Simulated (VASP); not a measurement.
# Cs8InPb7Br24 (a cell with a defect) in VASP: single point with PBEsol

Aim: the single point of Cs8InPb7Br24 (a cell with a defect) with PBEsol.

Program: VASP 6.6.1. These are calculated values, not measurements. Logs are shortened: lines on timing, memory, paths and dates and some standing lists are left out, and cuts for length are marked.

### Step 1. The cell of the first run

The cell holds a defect, 40 atoms: a = 11.740 Å, b = 11.740 Å, c = 11.740 Å, α = 90.00°, β = 90.00°, γ = 90.00°.

### Step 2. Single point, PBEsol

INCAR reads:

```
SYSTEM = Cs8InPb7Br24
PREC     = Accurate       ! precision mode
ENCUT    = 520            ! plane-wave cutoff, eV
EDIFF    = 1E-6           ! SCF threshold, eV
ISMEAR   = 0              ! smearing method
SIGMA    = 0.01           ! smearing width, eV
LREAL    = Auto         
LASPH    = .True.         ! aspherical terms in the spheres
NELM     = 60             ! most SCF steps
ALGO     = Normal         ! electronic algorithm
ISIF     = 2              ! what is computed and relaxed
LWAVE    = .False.        ! write WAVECAR
LCHARG   = .True.         ! write CHGCAR
GGA      = PS             ! functional
LELF     = .True.         ! ELF
LVHAR    = .True.       
NBANDS   = 202            ! bands
NELECT   = 352.0        
LUSENCCL = .False.
```

KPOINTS reads:

```
regular mesh
0
Gamma
  2 2 2
  0 0 0
```

POSCAR reads:

```
Cs8InPb7Br24
1.0
   11.7400000000      0.0000000000      0.0000000000
    0.0000000000     11.7400000000      0.0000000000
    0.0000000000      0.0000000000     11.7400000000
Cs In Pb Br
8 1 7 24
Direct
    0.0115279106      0.0115279106      0.0115279106
    0.0115279106      0.0115279106      0.4884720894
    0.0115279106      0.4884720894      0.0115279106
    0.0115279106      0.4884720894      0.4884720894
    0.4884720894      0.0115279106      0.0115279106
    0.4884720894      0.0115279106      0.4884720894
    0.4884720894      0.4884720894      0.0115279106
    0.4884720894      0.4884720894      0.4884720894
    0.2500000000      0.2500000000      0.2500000000
    0.2500000000      0.2500000000      0.7500000000
    0.2500000000      0.7500000000      0.2500000000
    0.2500000000      0.7500000000      0.7500000000
    0.7500000000      0.2500000000      0.2500000000
    0.7500000000      0.2500000000      0.7500000000
    0.7500000000      0.7500000000      0.2500000000
    0.7500000000      0.7500000000      0.7500000000
   -0.0033479746      0.2500000000      0.2500000000
   -0.0003908981      0.2500000000      0.7500000000
   -0.0003908981      0.7500000000      0.2500000000
    0.0002951554      0.7500000000      0.7500000000
    0.5033479746      0.2500000000      0.2500000000
    0.5003908981      0.2500000000      0.7500000000
    0.5003908981      0.7500000000      0.2500000000
    0.4997048446      0.7500000000      0.7500000000
    0.2500000000     -0.0033479746      0.2500000000
    0.2500000000     -0.0003908981      0.7500000000
    0.2500000000      0.5033479746      0.2500000000
    0.2500000000      0.5003908981      0.7500000000
    0.7500000000     -0.0003908981      0.2500000000
    0.7500000000      0.0002951554      0.7500000000
    0.7500000000      0.5003908981      0.2500000000
    0.7500000000      0.4997048446      0.7500000000
    0.2500000000      0.2500000000     -0.0033479746
    0.2500000000      0.2500000000      0.5033479746
    0.2500000000      0.7500000000     -0.0003908981
    0.2500000000      0.7500000000      0.5003908981
    0.7500000000      0.2500000000     -0.0003908981
    0.7500000000      0.2500000000      0.5003908981
    0.7500000000      0.7500000000      0.0002951554
    0.7500000000      0.7500000000      0.4997048446
```

Potentials or basis: VASP PAW PBE potentials, release 64 (Cs_sv, In_d, Pb_d, Br).

On the command line:

```console
$ cat potpaw_PBE.64/Cs_sv/POTCAR potpaw_PBE.64/In_d/POTCAR potpaw_PBE.64/Pb_d/POTCAR potpaw_PBE.64/Br/POTCAR > POTCAR
$ mpirun -np 1 vasp_std > vasp.out
```

OUTCAR:

```text
SYSTEM = Cs8InPb7Br24
   PREC = Accurate
   ENCUT = 520
   EDIFF = 1E-6
   ISMEAR = 0
   LREAL = Auto
   LASPH = .True.
   NELM = 60
   ISIF = 2
   GGA = PS
   NELECT = 352.0

 ion  position               nearest neighbor table
   1  0.012  0.012  0.012-
   2  0.012  0.012  0.488-
   3  0.012  0.488  0.012-
   4  0.012  0.488  0.488-
   5  0.488  0.012  0.012-
   6  0.488  0.012  0.488-
   7  0.488  0.488  0.012-
   8  0.488  0.488  0.488-
   9  0.250  0.250  0.250-  17 2.97  21 2.97  25 2.97  27 2.97  33 2.97  34 2.97
  10  0.250  0.250  0.750-  33 2.90  34 2.90  26 2.94  28 2.94  18 2.94  22 2.94
  11  0.250  0.750  0.250-  25 2.90  27 2.90  19 2.94  23 2.94  35 2.94  36 2.94
  12  0.250  0.750  0.750-  26 2.93  28 2.93  35 2.93  36 2.93  20 2.93  24 2.93
  13  0.750  0.250  0.250-  17 2.90  21 2.90  29 2.94  31 2.94  37 2.94  38 2.94
  14  0.750  0.250  0.750-  18 2.93  22 2.93  37 2.93  38 2.93  30 2.93  32 2.93
  15  0.750  0.750  0.250-  19 2.93  23 2.93  29 2.93  31 2.93  39 2.93  40 2.93
  16  0.750  0.750  0.750-  20 2.94  24 2.94  30 2.94  32 2.94  39 2.94  40 2.94
  17  0.997  0.250  0.250-  13 2.90   9 2.97
  18  1.000  0.250  0.750-  14 2.93  10 2.94
  19  1.000  0.750  0.250-  15 2.93  11 2.94
  20  0.000  0.750  0.750-  12 2.93  16 2.94
  21  0.503  0.250  0.250-  13 2.90   9 2.97
  22  0.500  0.250  0.750-  14 2.93  10 2.94
[... 16 lines left out ...]
  39  0.750  0.750  0.000-  15 2.93  16 2.94
  40  0.750  0.750  0.500-  15 2.93  16 2.94

  LATTYP: Found a simple cubic cell.
 ALAT       =    11.7400000000

  Lattice vectors:

 A1 = (  11.7400000000,   0.0000000000,   0.0000000000)
 A2 = (   0.0000000000,  11.7400000000,   0.0000000000)
 A3 = (   0.0000000000,   0.0000000000,  11.7400000000)

Analysis of symmetry for initial positions (statically):
=====================================================================
 Subroutine PRICEL returns:
 Original cell was already a primitive cell.

 Routine SETGRP: Setting up the symmetry group for a
 simple cubic supercell.

 Subroutine GETGRP returns: Found 48 space group operations
 (whereof  6 operations were pure point group operations)
 out of a pool of 48 trial point group operations.

The static configuration has the point symmetry C_3v.
 The point group associated with its full space group is O_h .

Analysis of symmetry for dynamics (positions and initial velocities):
=====================================================================
 Subroutine PRICEL returns:
 Original cell was already a primitive cell.

 Routine SETGRP: Setting up the symmetry group for a
 simple cubic supercell.

 Subroutine GETGRP returns: Found 48 space group operations
 (whereof  6 operations were pure point group operations)
 out of a pool of 48 trial point group operations.

The dynamic configuration has the point symmetry C_3v.
 The point group associated with its full space group is O_h .

 Subroutine INISYM returns: Found 48 space group operations
 (whereof  6 operations are pure point group operations),
 and found     1 'primitive' translations

----------------------------------------------------------------------------------------

                                     Primitive cell

  volume of cell :    1618.0960

  direct lattice vectors                    reciprocal lattice vectors
    11.740000000  0.000000000  0.000000000     0.085178876  0.000000000  0.000000000
     0.000000000 11.740000000  0.000000000     0.000000000  0.085178876  0.000000000
     0.000000000  0.000000000 11.740000000     0.000000000  0.000000000  0.085178876

  length of vectors
    11.740000000 11.740000000 11.740000000     0.085178876  0.085178876  0.085178876

  position of ions in fractional coordinates (direct lattice)
     0.011527911  0.011527911  0.011527911
     0.011527911  0.011527911  0.488472089
     0.011527911  0.488472089  0.011527911
     0.011527911  0.488472089  0.488472089
     0.488472089  0.011527911  0.011527911
     0.488472089  0.011527911  0.488472089
[... 32 lines left out ...]
     0.750000000  0.750000000  0.000295155
     0.750000000  0.750000000  0.499704845

  ion indices of the primitive-cell ions
   primitive index   ion index
                 1           1
                 2           2
                 3           3
                 4           4
                 5           5
                 6           6
[... 32 lines left out ...]
                39          39
                40          40

----------------------------------------------------------------------------------------

 KPOINTS: regular mesh

Automatic generation of k-mesh.
 Grid dimensions read from file:
 generate k-points for:    2    2    2

 Generating k-lattice:

  Cartesian coordinates                     Fractional coordinates (reciprocal lattice)
     0.042589438  0.000000000  0.000000000     0.500000000  0.000000000  0.000000000
     0.000000000  0.042589438  0.000000000     0.000000000  0.500000000  0.000000000
     0.000000000  0.000000000  0.042589438     0.000000000  0.000000000  0.500000000

  Length of vectors
     0.042589438  0.042589438  0.042589438

  Shift w.r.t. Gamma in fractional coordinates (k-lattice)
     0.000000000  0.000000000  0.000000000

 Subroutine IBZKPT returns following result:
 ===========================================

 Found      4 irreducible k-points:

 Following reciprocal coordinates:
            Coordinates               Weight
  0.000000  0.000000  0.000000      1.000000
  0.500000  0.000000  0.000000      3.000000
  0.500000  0.500000  0.000000      3.000000
  0.500000  0.500000  0.500000      1.000000
   k-points           NKPTS =      4   k-points in BZ     NKDIM =      4   number of bands    NBANDS=    202
   number of dos      NEDOS =    301   number of ions     NIONS =     40
   total plane-waves  NPLWV = 729000
   dimension x,y,z NGX =    90 NGY =   90 NGZ =   90
   dimension x,y,z NGXF=   180 NGYF=  180 NGZF=  180
   ions per type =               8   1   7  24
   NGX,Y,Z   is equivalent  to a cutoff of  12.74, 12.74, 12.74 a.u.
   NGXF,Y,Z  is equivalent  to a cutoff of  25.49, 25.49, 25.49 a.u.
 SYSTEM =  Cs8InPb7Br24
   PREC   = accura    normal or accurate (medium, high low for compatibility)
   ISTART =      0    job   : 0-new  1-cont  2-samecut
   ICHARG =      2    charge: 1-file 2-atom 10-const
   ISPIN  =      1    spin polarized calculation?
   LNONCOLLINEAR =      F non collinear calculations
   LSORBIT =      F    spin-orbit coupling
   LASPH  =      T    aspherical Exc in radial PAW
   ENCUT  =  520.0 eV  38.22 Ry    6.18 a.u.  21.83 21.83 21.83*2*pi/ulx,y,z
   NELM   =     60;   NELMIN=  2; NELMDL= -5     # of ELM steps
   EDIFF  = 0.1E-05   stopping-criterion for ELM
   LREAL  =      T    real-space projection
   EDIFFG = 0.1E-04   stopping-criterion for IOM
   NSW    =      0    number of steps for IOM
   IBRION =     -1    ionic relax: 0-MD 1-quasi-New 2-CG
   NFREE  =      0    steps in history (QN), initial steepest desc. (CG)
   ISIF   =      2    stress and relaxation
   ISYM   =      2    0-nonsym 1-usesym 2-fastsym
   POTIM  = 0.5000    time-step for ionic-motion
   TEBEG  =    0.0;   TEEND  =   0.0 temperature during run
   PSTRESS=    0.0 pullay stress
   NELECT =     352.0000    total number of electrons
   NUPDOWN=      -1.0000    fix difference up-down
   EMIN   =  10.00;   EMAX   =-10.00  energy-range for DOS
   EFERMI =   0.00;   METHOD = LEGACY
   ISMEAR =     0;   SIGMA  =   0.01  broadening in eV -4-tet -1-fermi 0-gaus
   EFERMI_NEDOS =   21; number of points for ismear=-14 and -15
   IALGO  =     38    algorithm
   IMIX   =      4    mixing-type and parameters
     AMIX     =   0.40;   BMIX     =  1.00
     AMIX_MAG =   1.60;   BMIX_MAG =  1.00
  volume/ion in A,a.u.               =      40.45       272.99
  Fermi-wavevector in a.u.,A,eV,Ry     =   0.984587  1.860600 13.189657  0.969412
  Thomas-Fermi vector in A             =   2.115831
   LORBIT       =      0    0 simple, 1 ext, 2 COOP (PROOUT), +10 PAW based schemes
   GGA     = PS    functional components
   LHFCALC =     F    Hartree Fock is set to
   AEXX    =    0.0000 exact exchange contribution
   IVDW    =     0    specifies the selected vdW correction
   LEPSILON=     F    determine dielectric tensor
   LRPA    =     F    only Hartree local field effects (RPA)
 non-spin polarized calculation
 Gauss-broadening in eV      SIGMA  =   0.01
  energy-cutoff  :      520.00
  volume of cell :     1618.10
 maximum number of plane-waves:     43588
 NGX is ok and might be reduce to    90
   NGX = 43   NGY = 43   NGZ = 43

 number of electron     351.9999968 magnetization

 Free energy of the ion-electron system (eV)
  ---------------------------------------------------
  ext. energy  EPLUGINS =         0.00000000
  ---------------------------------------------------
  free energy    TOTEN  =      -130.87137812 eV

  energy without entropy =     -130.87137812  energy(sigma->0) =     -130.87137812

 E-fermi :   2.3966     XC(G=0):  -7.8197

 val. band max:        2.3473747553   @ k =   0.0000   0.0000   0.0000
 cond. band min:       2.7155775424   @ k =   0.0000   0.0000   0.0000
 fundamental gap:      0.3682027871
 Fermi energy:         2.3965934267

 k-point     1 :       0.0000    0.0000    0.0000
  band No.  band energies     occupation
      1     -20.3644      2.00000
      2     -20.3630      2.00000
      3     -20.3630      2.00000
      4     -20.3630      2.00000
      5     -20.3619      2.00000
      6     -20.3619      2.00000
[... 180 lines left out ...]
    187       4.1316      0.00000
    188       4.1316      0.00000

 k-point     2 :       0.5000    0.0000    0.0000
  band No.  band energies     occupation
      1     -20.3641      2.00000
      2     -20.3633      2.00000
      3     -20.3628      2.00000
      4     -20.3628      2.00000
      5     -20.3621      2.00000
      6     -20.3621      2.00000
[... 180 lines left out ...]
    187       4.5974      0.00000
    188       4.6071      0.00000

 k-point     3 :       0.5000    0.5000    0.0000
  band No.  band energies     occupation
      1     -20.3638      2.00000
      2     -20.3631      2.00000
      3     -20.3631      2.00000
      4     -20.3626      2.00000
      5     -20.3624      2.00000
      6     -20.3619      2.00000
[... 180 lines left out ...]
    187       4.7623      0.00000
    188       4.7623      0.00000

 k-point     4 :       0.5000    0.5000    0.5000
  band No.  band energies     occupation
      1     -20.3635      2.00000
      2     -20.3628      2.00000
      3     -20.3628      2.00000
      4     -20.3628      2.00000
      5     -20.3622      2.00000
      6     -20.3622      2.00000
[... 180 lines left out ...]
    187       4.7941      0.00000
    188       4.7941      0.00000
 [bands above 188 left out]

------------------------ aborting loop because EDIFF is reached ----------------------------------------

  FORCE on cell =-STRESS in cart. coord.  units (eV):
  Direction    XX          YY          ZZ          XY          YZ          ZX
  --------------------------------------------------------------------------------------
  -------------------------------------------------------------------------------------
  Total        9.5953927      9.5953927      9.5953927      0.0000000      0.0000000      0.0000000
  in kB        9.5009940      9.5009940      9.5009940      0.0000000      0.0000000      0.0000000
  external PRESSURE =       9.5009940 kB  Pullay stress =       0.0000000 kB

 VOLUME and BASIS-vectors are now :
 -----------------------------------------------------------------------------
  energy-cutoff  :      520.00
  volume of cell :     1618.10
      direct lattice vectors                 reciprocal lattice vectors
    11.740000000  0.000000000  0.000000000     0.085178876  0.000000000  0.000000000
     0.000000000 11.740000000  0.000000000     0.000000000  0.085178876  0.000000000
     0.000000000  0.000000000 11.740000000     0.000000000  0.000000000  0.085178876

 POSITION                                       TOTAL-FORCE (eV/Angst)
 -----------------------------------------------------------------------------------
      0.13534      0.13534      0.13534        -0.000444     -0.000444     -0.000444
      0.13534      0.13534      5.73466        -0.000444     -0.000444      0.000444
      0.13534      5.73466      0.13534        -0.000444      0.000444     -0.000444
      0.13534      5.73466      5.73466        -0.000444      0.000444      0.000444
      5.73466      0.13534      0.13534         0.000444     -0.000444     -0.000444
      5.73466      0.13534      5.73466         0.000444     -0.000444      0.000444
[... 32 lines left out ...]
      8.80500      8.80500      0.00347         0.000000      0.000000      0.002332
      8.80500      8.80500      5.86653         0.000000      0.000000     -0.002332
 -----------------------------------------------------------------------------------
    total drift:                                0.000000     -0.000000      0.000000

  FREE ENERGIE OF THE ION-ELECTRON SYSTEM (eV)
  ---------------------------------------------------
  free  energy   TOTEN  =      -130.8713781211 eV

  energy  without entropy=     -130.8713781211  energy(sigma->0) =     -130.87137812
```

Run time: 4.6 min. Hardware: 1 × NVIDIA H100 80GB with 1 thread of AMD EPYC 7R13 (Zen 3), shared host; peak memory 2.5 GiB.

Results:

- Free energy: -130.8714 eV
- Largest force: 0.004 eV/Å

Forces in eV/Å, atoms in the order of the input:
```
Cs   0.000  0.000  0.000
Cs   0.000  0.000  0.000
Cs   0.000  0.000  0.000
Cs   0.000  0.000  0.000
Cs   0.000  0.000  0.000
Cs   0.000  0.000  0.000
Cs   0.000  0.000  0.000
Cs   0.000  0.000  0.000
In   0.000  0.000  0.000
Pb   0.000  0.000  0.000
Pb   0.000  0.000  0.000
Pb   0.000  0.000  0.000
Pb   0.000  0.000  0.000
Pb   0.000  0.000  0.000
Pb   0.000  0.000  0.000
Pb   0.000  0.000  0.000
Br   0.002  0.000  0.000
Br   0.004  0.000  0.000
Br   0.004  0.000  0.000
Br   0.002  0.000  0.000
Br  -0.002  0.000  0.000
Br  -0.004  0.000  0.000
Br  -0.004  0.000  0.000
Br  -0.002  0.000  0.000
Br   0.000  0.002  0.000
Br   0.000  0.004  0.000
Br   0.000 -0.002  0.000
Br   0.000 -0.004  0.000
Br   0.000  0.004  0.000
Br   0.000  0.002  0.000
Br   0.000 -0.004  0.000
Br   0.000 -0.002  0.000
Br   0.000  0.000  0.002
Br   0.000  0.000 -0.002
Br   0.000  0.000  0.004
Br   0.000  0.000 -0.004
Br   0.000  0.000  0.004
Br   0.000  0.000 -0.004
Br   0.000  0.000  0.002
Br   0.000  0.000 -0.002
```

Caveat: the cell carries a net charge on a neutralising background, which shifts energy and pressure; the cell is charged against a uniform background, so pressure and absolute levels hang on convention; the PAW data sets were made with another functional, which shifts forces and pressure a little; spin-orbit coupling is left out, which moves the levels of the heavy elements.
